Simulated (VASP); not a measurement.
Here is a VASP 6.6.1 calculation.

The input INCAR:

```
PREC = Accurate
ENCUT = 520
EDIFF = 1E-7
ISMEAR = -1
SIGMA = 0.02
LREAL = F
LASPH = T
NELM = 80
ALGO = Normal
ISIF = 2
LWAVE = F
LCHARG = T
GGA = PE
LELF = T
LVHAR = T
NBANDS = 16
```

Contents of KPOINTS:

```
Automatic mesh
0
Gamma
  8 8 8
```

File POSCAR:

```
ZnSe
1.0
    0.0000000000      2.8659201947      2.8659201947
    2.8659201947      0.0000000000      2.8659201947
    2.8659201947      2.8659201947      0.0000000000
Zn Se
1 1
Direct
    0.0000000000      0.0000000000      0.0000000000
    0.2500000000      0.2500000000      0.2500000000
```

Potentials or basis: VASP PAW PBE potentials, release 64 (Zn, Se).

Launch:

```sh
$ cat potpaw_PBE.64/Zn/POTCAR potpaw_PBE.64/Se/POTCAR > POTCAR
$ mpirun -np 1 vasp_std > vasp.out
```

Q: Predict the pressure.

A: 0.2 GPa.

Q: What does it give for the band gap on the k mesh?

A: 1.16 eV, direct.

**Experimental background.**

From “Alloy Disordering Effects on the Thermal Conductivity and Energy Gap Temperature Dependence of Cd1−xZnxSe Ternary Crystals Grown by the Bridgman Method”, 2023, pmc:10253836, for a bulk crystal of ZnSe at 300 K: band gap 2.695 ± 0.003 eV (an exciton energy, a little under the gap).

A measured gap of ZnSe is 2.695 eV (an exciton energy, a little under the gap; 300 K; “Alloy Disordering Effects on the Thermal Conductivity and Energy Gap Temperature Dependence of Cd1−xZnxSe Ternary Crystals Grown by the Bridgman Method”, 2023, pmc:10253836); the calculated 1.16 eV misses it by -1.54 eV. So large a miss can be the level of theory's own, or it may mean another phase, state or a wrong row. Spin-orbit coupling on Se is left out. The value is that of PBE, without temperature or zero-point motion. Semilocal functionals fall short of measured gaps as a rule.

Timing: the PBE single point behind this (2 atoms in its input) took 31 s of wall time on one MPI rank of Intel Xeon Platinum 8488C (Sapphire Rapids). The host was shared with other jobs, which can slow a run.
